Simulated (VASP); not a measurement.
# Settings for GaN: excitations by TDDFT

GaN, F-43m (no. 216), 2 atoms in the cell. PBE, TDDFT by the Casida equation; PAW potentials Ga_d_GW, N_GW (PBE set). VASP 6.6.1.

Wanted: first bright excitation within 0.05 eV; spectrum broadened by 0.3 eV (imaginary part of ε) within 12 %.

Kernel: local xc kernel.

POSCAR:
```
GaN
1.0
    0.0000000000      2.2535006075      2.2535006075
    2.2535006075      0.0000000000      2.2535006075
    2.2535006075      2.2535006075      0.0000000000
Ga N
1 1
Direct
    0.0000000000      0.0000000000      0.0000000000
    0.2500000000      0.2500000000      0.2500000000
```

The series start from Conduction bands in the pairs: 4; Valence bands in the pairs: 3; Largest pair energy, which also ends the spectrum (eV): 25; Cutoff of the response function (eV): 150; Grid for exchange-like terms: Normal; k mesh: 6 × 6 × 6. Each series keeps the choices made before it, and each single choice may use up half of a tolerance. Times cover all steps of a run.

## Conduction bands in the pairs

| Conduction bands in the pairs | First bright excitation (eV) | Spectrum broadened by 0.3 eV (imaginary part of ε), largest deviation against the largest value | Time (s) |
|---|---|---|---|
| 1 | 1.719 | 54 % | 8.1 |
| 2 | 1.719 | 39 % | 11 |
| 4 | 1.719 | 6.7 % | 22 |
| 8 (reference) | 1.719 | 0 % | 40 |

## Valence bands in the pairs

| Valence bands in the pairs | First bright excitation (eV) | Spectrum broadened by 0.3 eV (imaginary part of ε), largest deviation against the largest value | Time (s) |
|---|---|---|---|
| 1 | 1.719 | 29 % | 15 |
| 2 | 1.719 | 9.7 % | 25 |
| 3 | 1.719 | 0.8 % | 40 |
| 4 | 1.719 | 0.53 % | 55 |
| 6 (reference) | 1.719 | 0 % | 88 |

## Largest pair energy, which also ends the spectrum (eV)

| Largest pair energy, which also ends the spectrum (eV) | First bright excitation (eV) | Spectrum broadened by 0.3 eV (imaginary part of ε), largest deviation against the largest value | Time (s) |
|---|---|---|---|
| 9 | 1.719 | 67 % | 24 |
| 13 | 1.719 | 34 % | 25 |
| 18 | 1.719 | 8.5 % | 28 |
| 25 (reference) | 1.719 | 0 % | 40 |

## Cutoff of the response function (eV)

| Cutoff of the response function (eV) | First bright excitation (eV) | Spectrum broadened by 0.3 eV (imaginary part of ε), largest deviation against the largest value | Time (s) |
|---|---|---|---|
| 40 | 1.715 | 7 % | 35 |
| 80 | 1.717 | 4.2 % | 36 |
| 150 (reference) | 1.719 | 0 % | 40 |

## Grid for exchange-like terms

| Grid for exchange-like terms | First bright excitation (eV) | Spectrum broadened by 0.3 eV (imaginary part of ε), largest deviation against the largest value | Time (s) |
|---|---|---|---|
| Normal | 1.717 | 0 % | 36 |
| Fast | 1.717 | 0.011 % | 31 |

## k mesh

| k mesh | First bright excitation (eV) | Spectrum broadened by 0.3 eV (imaginary part of ε), largest deviation against the largest value | Time (s) |
|---|---|---|---|
| 4 × 4 × 4 | 1.708 | 104 % | 5.6 |
| 6 × 6 × 6 | 1.717 | 24 % | 36 |
| 8 × 8 × 8 (reference) | 1.716 | 0 % | 306 |

## Question

The rows run from the loosest to the tightest (no order: grid for exchange-like terms). For each series: choose the loosest value from which every tighter one stays within half of the tolerance; where there is no order, keep the first row unless others stay within half of the tolerance and take at least 30 % less time, and then take the fastest.

## Answer

- Conduction bands in the pairs: 8, the tightest run, since the next looser one is off by more than half of the tolerance (convergence isn't shown beyond it)
- Valence bands in the pairs: 3
- Largest pair energy, which also ends the spectrum (eV): 25, the tightest run, since the next looser one is off by more than half of the tolerance (convergence isn't shown beyond it)
- Cutoff of the response function (eV): 80
- Grid for exchange-like terms: Normal
- k mesh: 8 × 8 × 8, the tightest run, since the next looser one is off by more than half of the tolerance (convergence isn't shown beyond it)

## All choices together

| Input | First bright excitation (eV) | Spectrum broadened by 0.3 eV (imaginary part of ε), largest deviation against the largest value | Time (s) |
|---|---|---|---|
| default band counts on the coarsest mesh (naive) | 1.714 | 103 % | 37 |
| chosen settings | 1.716 | 4.8 % | 306 |
| reference settings throughout | 1.717 | 0 % | 874 |

The chosen settings stay within the tolerance of the reference run, but the reference itself isn't shown to be converged in: Conduction bands in the pairs, Largest pair energy, which also ends the spectrum (eV), k mesh.

## The input

INCAR.step1:
```
SYSTEM = GaN
ALGO = Normal
CSHIFT = 0.1
EDIFF = 1E-7
ENCUT = 420
GGA = PE
ISMEAR = 0
KPAR = 4
LASPH = .TRUE.
LCHARG = .FALSE.
LOPTICS = .TRUE.
LWAVE = .TRUE.
NBANDS = 21
NEDOS = 2000
PREC = Accurate
SIGMA = 0.02
```

INCAR.step2:
```
SYSTEM = GaN
ALGO = TDHF
ANTIRES = 0
CSHIFT = 0.15
EDIFF = 1E-7
ENCUT = 420
ENCUTGW = 80
GGA = PE
IBSE = 2
ISMEAR = 0
ISTART = 1
KPAR = 4
LADDER = .FALSE.
LASPH = .TRUE.
LCHARG = .FALSE.
LFXC = .TRUE.
LHARTREE = .TRUE.
LWAVE = .FALSE.
NBANDS = 21
NBANDSO = 3
NBANDSV = 8
NBSEEIG = 4
NOMEGA = 1000
OMEGAMAX = 25
PREC = Accurate
PRECFOCK = Normal
SIGMA = 0.02
```

KPOINTS:
```
Automatic mesh
0
Gamma
  8 8 8
  0 0 0
```

Commands (each step's output is kept before the next begins):
```
cat potpaw_PBE.64/Ga_d_GW/POTCAR potpaw_PBE.64/N_GW/POTCAR > POTCAR
cp INCAR.step1 INCAR
mpirun -np 4 vasp_std > vasp.out
cp INCAR.step2 INCAR
mpirun -np 4 vasp_std > vasp.out
```

Limits: The 8×8×8 mesh is coarse for a spectrum: peaks stand apart that a denser mesh merges, and ε at zero frequency can be far too high; the pairs hold 3 valence and 8 conduction bands, and what lies beyond is missing from ε.

The chosen input took VASP 6.6.1 306 s on 4 cores (AMD EPYC 9R45 (Zen 5)), a shared host.

## An input that fails: OMEGAMAX 0.5

VASP's message: The number of conduction band and valence band pairs is zero. This indicates that NBANDSV or NBANDSO are not properly set up. The VASP default is to set them to the number of occupied orbitals. Try to set them manually. It is also possible that OMEGAMAX is too small; please increase ….

Changes against the starting input:
```
(step 2)
- OMEGAMAX = 25
+ OMEGAMAX = 0.5
```
